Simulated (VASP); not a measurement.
# CaH2Pd (P1) in VASP: single point with PBEsol

Aim: the single point of CaH2Pd with PBEsol.

Program: VASP 6.6.1. These are calculated values, not measurements. Logs are shortened: lines on timing, memory, paths and dates and some standing lists are left out, and cuts for length are marked.

### Step 1. The cell of the first run

The typed cell holds 4 atoms: a = 3.731 Å, b = 3.731 Å, c = 3.452 Å, α = 90.00°, β = 90.00°, γ = 90.00°.

### Step 2. Single point, PBEsol (one atom moved)

The input, INCAR:

```
PREC = Accurate
ENCUT = 520
EDIFF = 1E-6
ISMEAR = 0
SIGMA = 0.1
LREAL = False
LASPH = True
NELM = 100
ALGO = Normal
ISIF = 2
LWAVE = False
LCHARG = False
GGA = PS
NBANDS = 19
```

The input, KPOINTS:

```
regular mesh
0
Gamma
  10 10 10
```

The input, POSCAR:

```
CaH2Pd
1.0
    3.7306473400      0.0000000000      0.0000000000
    0.0000000000      3.7306473400      0.0000000000
    0.0000000000      0.0000000000      3.4523863300
Ca H Pd
1 2 1
Direct
    0.5000000000      0.5000000000      0.5000000000
    0.5000000000      0.0000000000      0.0000000000
    0.0000000000      0.5000000000      0.0000000000
   -0.0089180233      0.0458687151      0.0412033841
```

Potentials or basis: VASP PAW PBE potentials, release 64 (Ca_sv, H, Pd).

The run is started by

```sh
> cat potpaw_PBE.64/Ca_sv/POTCAR potpaw_PBE.64/H/POTCAR potpaw_PBE.64/Pd/POTCAR > POTCAR
> mpirun -np 1 vasp_std > vasp.out
```

OUTCAR:

```text
PREC = Accurate
   ENCUT = 520
   EDIFF = 1E-6
   ISMEAR = 0
   LREAL = False
   LASPH = True
   NELM = 100
   ISIF = 2
   GGA = PS

 ion  position               nearest neighbor table
   1  0.500  0.500  0.500-   4 2.96   4 3.00   4 3.12   4 3.16   4 3.16   4 3.20
   2  0.500  0.000  0.000-   4 1.85   4 1.91
   3  0.000  0.500  0.000-   4 1.70   4 2.04
   4  0.991  0.046  0.041-   3 1.70   2 1.85   2 1.91   3 2.04   1 2.96   1 3.00   1 3.12   1 3.16
                             1 3.16   1 3.20

  LATTYP: Found a simple tetragonal cell.
 ALAT       =     3.7306473400
 C/A-ratio  =     0.9254121377

  Lattice vectors:

 A1 = (   3.7306473400,   0.0000000000,   0.0000000000)
 A2 = (   0.0000000000,   3.7306473400,   0.0000000000)
 A3 = (   0.0000000000,   0.0000000000,   3.4523863300)

Analysis of symmetry for initial positions (statically):
=====================================================================
 Subroutine PRICEL returns:
 Original cell was already a primitive cell.

 Routine SETGRP: Setting up the symmetry group for a
 simple tetragonal supercell.

 Subroutine GETGRP returns: Found  1 space group operations
 (whereof  1 operations were pure point group operations)
 out of a pool of 16 trial point group operations.

The static configuration has the point symmetry C_1 .

Analysis of symmetry for dynamics (positions and initial velocities):
=====================================================================
 Subroutine PRICEL returns:
 Original cell was already a primitive cell.

 Routine SETGRP: Setting up the symmetry group for a
 simple tetragonal supercell.

 Subroutine GETGRP returns: Found  1 space group operations
 (whereof  1 operations were pure point group operations)
 out of a pool of 16 trial point group operations.

The dynamic configuration has the point symmetry C_1 .

 Subroutine INISYM returns: Found  1 space group operations
 (whereof  1 operations are pure point group operations),
 and found     1 'primitive' translations

----------------------------------------------------------------------------------------

                                     Primitive cell

  volume of cell :      48.0494

  direct lattice vectors                    reciprocal lattice vectors
     3.730647340  0.000000000  0.000000000     0.268049995  0.000000000  0.000000000
     0.000000000  3.730647340  0.000000000     0.000000000  0.268049995  0.000000000
     0.000000000  0.000000000  3.452386330     0.000000000  0.000000000  0.289654721

  length of vectors
     3.730647340  3.730647340  3.452386330     0.268049995  0.268049995  0.289654721

  position of ions in fractional coordinates (direct lattice)
     0.500000000  0.500000000  0.500000000
     0.500000000  0.000000000  0.000000000
     0.000000000  0.500000000  0.000000000
     0.991081977  0.045868715  0.041203384

  ion indices of the primitive-cell ions
   primitive index   ion index
                 1           1
                 2           2
                 3           3
                 4           4

----------------------------------------------------------------------------------------

 KPOINTS: regular mesh

Automatic generation of k-mesh.
 Grid dimensions read from file:
 generate k-points for:   10   10   10

 Generating k-lattice:

  Cartesian coordinates                     Fractional coordinates (reciprocal lattice)
     0.026804999  0.000000000  0.000000000     0.100000000  0.000000000  0.000000000
     0.000000000  0.026804999  0.000000000     0.000000000  0.100000000  0.000000000
     0.000000000  0.000000000  0.028965472     0.000000000  0.000000000  0.100000000

  Length of vectors
     0.026804999  0.026804999  0.028965472

  Shift w.r.t. Gamma in fractional coordinates (k-lattice)
     0.000000000  0.000000000  0.000000000

 Subroutine IBZKPT returns following result:
 ===========================================

 Found    504 irreducible k-points:

 Following reciprocal coordinates:
            Coordinates               Weight
  0.000000  0.000000  0.000000      1.000000
  0.100000  0.000000  0.000000      2.000000
  0.000000  0.100000  0.000000      2.000000
  0.200000  0.000000  0.000000      2.000000
  0.000000  0.200000  0.000000      2.000000
  0.300000  0.000000  0.000000      2.000000
[... 16 lines left out ...]
 -0.100000  0.400000  0.000000      2.000000
 -0.400000  0.100000  0.000000      2.000000
 [... further k-points ...]
   k-points           NKPTS =    504   k-points in BZ     NKDIM =    504   number of bands    NBANDS=     19
   number of dos      NEDOS =    301   number of ions     NIONS =      4
   total plane-waves  NPLWV =  21952
   dimension x,y,z NGX =    28 NGY =   28 NGZ =   28
   dimension x,y,z NGXF=    56 NGYF=   56 NGZF=   56
   ions per type =               1   2   1
   NGX,Y,Z   is equivalent  to a cutoff of  12.48, 12.48, 13.48 a.u.
   NGXF,Y,Z  is equivalent  to a cutoff of  24.95, 24.95, 26.97 a.u.
 SYSTEM =  unknown system
   PREC   = accura    normal or accurate (medium, high low for compatibility)
   ISTART =      0    job   : 0-new  1-cont  2-samecut
   ICHARG =      2    charge: 1-file 2-atom 10-const
   ISPIN  =      1    spin polarized calculation?
   LNONCOLLINEAR =      F non collinear calculations
   LSORBIT =      F    spin-orbit coupling
   LASPH  =      T    aspherical Exc in radial PAW
   ENCUT  =  520.0 eV  38.22 Ry    6.18 a.u.   6.94  6.94  6.42*2*pi/ulx,y,z
   NELM   =    100;   NELMIN=  2; NELMDL= -5     # of ELM steps
   EDIFF  = 0.1E-05   stopping-criterion for ELM
   LREAL  =      F    real-space projection
   EDIFFG = 0.1E-04   stopping-criterion for IOM
   NSW    =      0    number of steps for IOM
   IBRION =     -1    ionic relax: 0-MD 1-quasi-New 2-CG
   NFREE  =      0    steps in history (QN), initial steepest desc. (CG)
   ISIF   =      2    stress and relaxation
   ISYM   =      2    0-nonsym 1-usesym 2-fastsym
   POTIM  = 0.5000    time-step for ionic-motion
   TEBEG  =    0.0;   TEEND  =   0.0 temperature during run
   PSTRESS=    0.0 pullay stress
   NELECT =      22.0000    total number of electrons
   NUPDOWN=      -1.0000    fix difference up-down
   EMIN   =  10.00;   EMAX   =-10.00  energy-range for DOS
   EFERMI =   0.00;   METHOD = LEGACY
   ISMEAR =     0;   SIGMA  =   0.10  broadening in eV -4-tet -1-fermi 0-gaus
   EFERMI_NEDOS =   21; number of points for ismear=-14 and -15
   IALGO  =     38    algorithm
   IMIX   =      4    mixing-type and parameters
     AMIX     =   0.40;   BMIX     =  1.00
     AMIX_MAG =   1.60;   BMIX_MAG =  1.00
  volume/ion in A,a.u.               =      12.01        81.06
  Fermi-wavevector in a.u.,A,eV,Ry     =   1.261788  2.384434 21.661965  1.592109
  Thomas-Fermi vector in A             =   2.395229
   LORBIT       =      0    0 simple, 1 ext, 2 COOP (PROOUT), +10 PAW based schemes
   GGA     = PS    functional components
   LHFCALC =     F    Hartree Fock is set to
   AEXX    =    0.0000 exact exchange contribution
   IVDW    =     0    specifies the selected vdW correction
   LEPSILON=     F    determine dielectric tensor
   LRPA    =     F    only Hartree local field effects (RPA)
 non-spin polarized calculation
 Gauss-broadening in eV      SIGMA  =   0.10
  energy-cutoff  :      520.00
  volume of cell :       48.05
 maximum number of plane-waves:      1309
   NGX = 13   NGY = 13   NGZ = 13

 number of electron      21.9999997 magnetization

 Free energy of the ion-electron system (eV)
  ---------------------------------------------------
  ext. energy  EPLUGINS =         0.00000000
  ---------------------------------------------------
  free energy    TOTEN  =       -16.94937062 eV

  energy without entropy =      -16.94407976  energy(sigma->0) =      -16.94672519

 E-fermi :   5.7039     XC(G=0): -10.7460

 val. band max:        5.7024428299   @ k =   0.5000   0.3000   0.2000
 cond. band min:       5.7128221930   @ k =  -0.2000  -0.2000   0.3000
 fundamental gap:      0.0103793631
 Fermi energy:         5.7039312354

 k-point     1 :       0.0000    0.0000    0.0000
  band No.  band energies     occupation
      1     -35.2507      2.00000
      2     -16.2998      2.00000
      3     -16.2958      2.00000
      4     -16.2934      2.00000
      5      -3.1648      2.00000
      6      -1.3274      2.00000
[... 11 lines left out ...]
     18      11.8264      0.00000
     19      12.0403      0.00000

 k-point     2 :       0.1000    0.0000    0.0000
  band No.  band energies     occupation
      1     -35.2497      2.00000
      2     -16.3096      2.00000
      3     -16.2989      2.00000
      4     -16.2947      2.00000
      5      -3.0461      2.00000
      6      -1.2690      2.00000
[... 11 lines left out ...]
     18      12.1309      0.00000
     19      12.5261      0.00000

 k-point     3 :       0.0000    0.1000    0.0000
  band No.  band energies     occupation
      1     -35.2497      2.00000
      2     -16.3147      2.00000
      3     -16.2960      2.00000
      4     -16.2926      2.00000
      5      -3.0422      2.00000
      6      -1.2694      2.00000
[... 11 lines left out ...]
     18      12.1059      0.00000
     19      12.5064      0.00000

 k-point     4 :       0.2000    0.0000    0.0000
  band No.  band energies     occupation
      1     -35.2470      2.00000
      2     -16.3516      2.00000
      3     -16.2966      2.00000
      4     -16.2921      2.00000
      5      -2.7125      2.00000
      6      -1.1038      2.00000
[... 407 lines left out ...]
     18      12.2560      0.00000
     19      14.9375      0.00000

 k-point    23 :      -0.1000    0.4000    0.0000
  band No.  band energies     occupation
      1     -35.2400      2.00000
      2     -16.4456      2.00000
      3     -16.2999      2.00000
      4     -16.2864      2.00000
      5      -1.6037      2.00000
      6      -0.5250      2.00000
[... 11 lines left out ...]
     18      12.2584      0.00000
     19      14.8715      0.00000

 k-point    24 :      -0.4000    0.1000    0.0000
  band No.  band energies     occupation
      1     -35.2400      2.00000
      2     -16.4412      2.00000
      3     -16.3046      2.00000
      4     -16.2863      2.00000
      5      -1.6884      2.00000
      6      -0.4828      2.00000
[... 11 lines left out ...]
     18      12.2408      0.00000
     19      14.9334      0.00000

 [... further k-points ...]
[... 5 lines left out ...]
  --------------------------------------------------------------------------------------
  -------------------------------------------------------------------------------------
  Total       -0.6586539     -0.1007608     -0.1606312     -0.0090937      0.0093240     -0.0103184
  in kB      -21.9624153     -3.3598091     -5.3561505     -0.3032226      0.3109015     -0.3440621
  external PRESSURE =     -10.2261250 kB  Pullay stress =       0.0000000 kB

 VOLUME and BASIS-vectors are now :
 -----------------------------------------------------------------------------
  energy-cutoff  :      520.00
  volume of cell :       48.05
      direct lattice vectors                 reciprocal lattice vectors
     3.730647340  0.000000000  0.000000000     0.268049995  0.000000000  0.000000000
     0.000000000  3.730647340  0.000000000     0.000000000  0.268049995  0.000000000
     0.000000000  0.000000000  3.452386330     0.000000000  0.000000000  0.289654721

 POSITION                                       TOTAL-FORCE (eV/Angst)
 -----------------------------------------------------------------------------------
      1.86532      1.86532      1.72619        -0.053793      0.249484      0.274011
      1.86532      0.00000      0.00000        -0.092706      0.192230      0.199271
      0.00000      1.86532      0.00000        -0.029306      0.644476      0.158014
      3.69738      0.17112      0.14225         0.175806     -1.086189     -0.631296
 -----------------------------------------------------------------------------------
    total drift:                                0.000047     -0.000246     -0.000152

  FREE ENERGIE OF THE ION-ELECTRON SYSTEM (eV)
  ---------------------------------------------------
  free  energy   TOTEN  =       -16.9493706231 eV

  energy  without entropy=      -16.9440797579  energy(sigma->0) =      -16.94672519
```

It took 4 min on 1 thread of Intel Xeon Platinum 8375C at 2.90GHz (Ice Lake), shared host; peak memory 0.57 GiB.

Results:

```yaml
Free_energy: -16.9494 eV
Pressure: -1.0 GPa
Largest_force: 1.269 eV/Å
Band_gap_on_the_k_mesh: zero (band 11 reaches 7.24 eV, above the bottom of band 12 at 4.01 eV)
```

Forces on the atoms (eV/Å):
```
Ca  -0.054  0.249  0.274
H   -0.093  0.192  0.199
H   -0.029  0.644  0.158
Pd   0.176 -1.086 -0.631
```

Levels at points of the mesh, in eV from the Fermi level:
```csv
k point,band 7,band 8,band 9,band 10,band 11,band 12,band 13,band 14,band 15,band 16
"(0.00, 0.00, 0.00)",-4.15,-3.26,-2.88,-2.86,1.54,1.85,4.55,4.64,4.74,4.85
"(0.50, 0.00, 0.00)",-3.76,-3.49,-3.07,-2.81,-2.49,1.43,2.42,2.95,4.63,5.13
"(0.00, 0.50, 0.00)",-3.76,-3.48,-3.09,-2.79,-2.56,1.39,2.39,2.93,4.63,5.15
"(0.50, 0.50, 0.00)",-4.23,-3.84,-3.23,-3.18,-2.98,-1.69,1.69,4.21,4.22,5.12
"(0.00, 0.00, 0.50)",-3.28,-3.24,-3.14,-2.29,-1.46,1.57,1.80,1.91,3.93,4.54
"(0.50, 0.00, 0.50)",-4.04,-3.54,-3.43,-2.81,-1.18,0.46,2.43,3.65,4.28,5.45
"(0.00, 0.50, 0.50)",-4.06,-3.70,-3.43,-2.67,-1.19,0.44,2.51,3.75,4.38,5.44
"(0.50, 0.50, 0.50)",-3.87,-3.67,-3.58,-2.99,-2.45,0.10,2.36,5.15,5.32,5.58
```

Caveat: the cell differs from its parent crystal (one atom moved); the PAW data sets were made with another functional, which shifts forces and pressure a little.
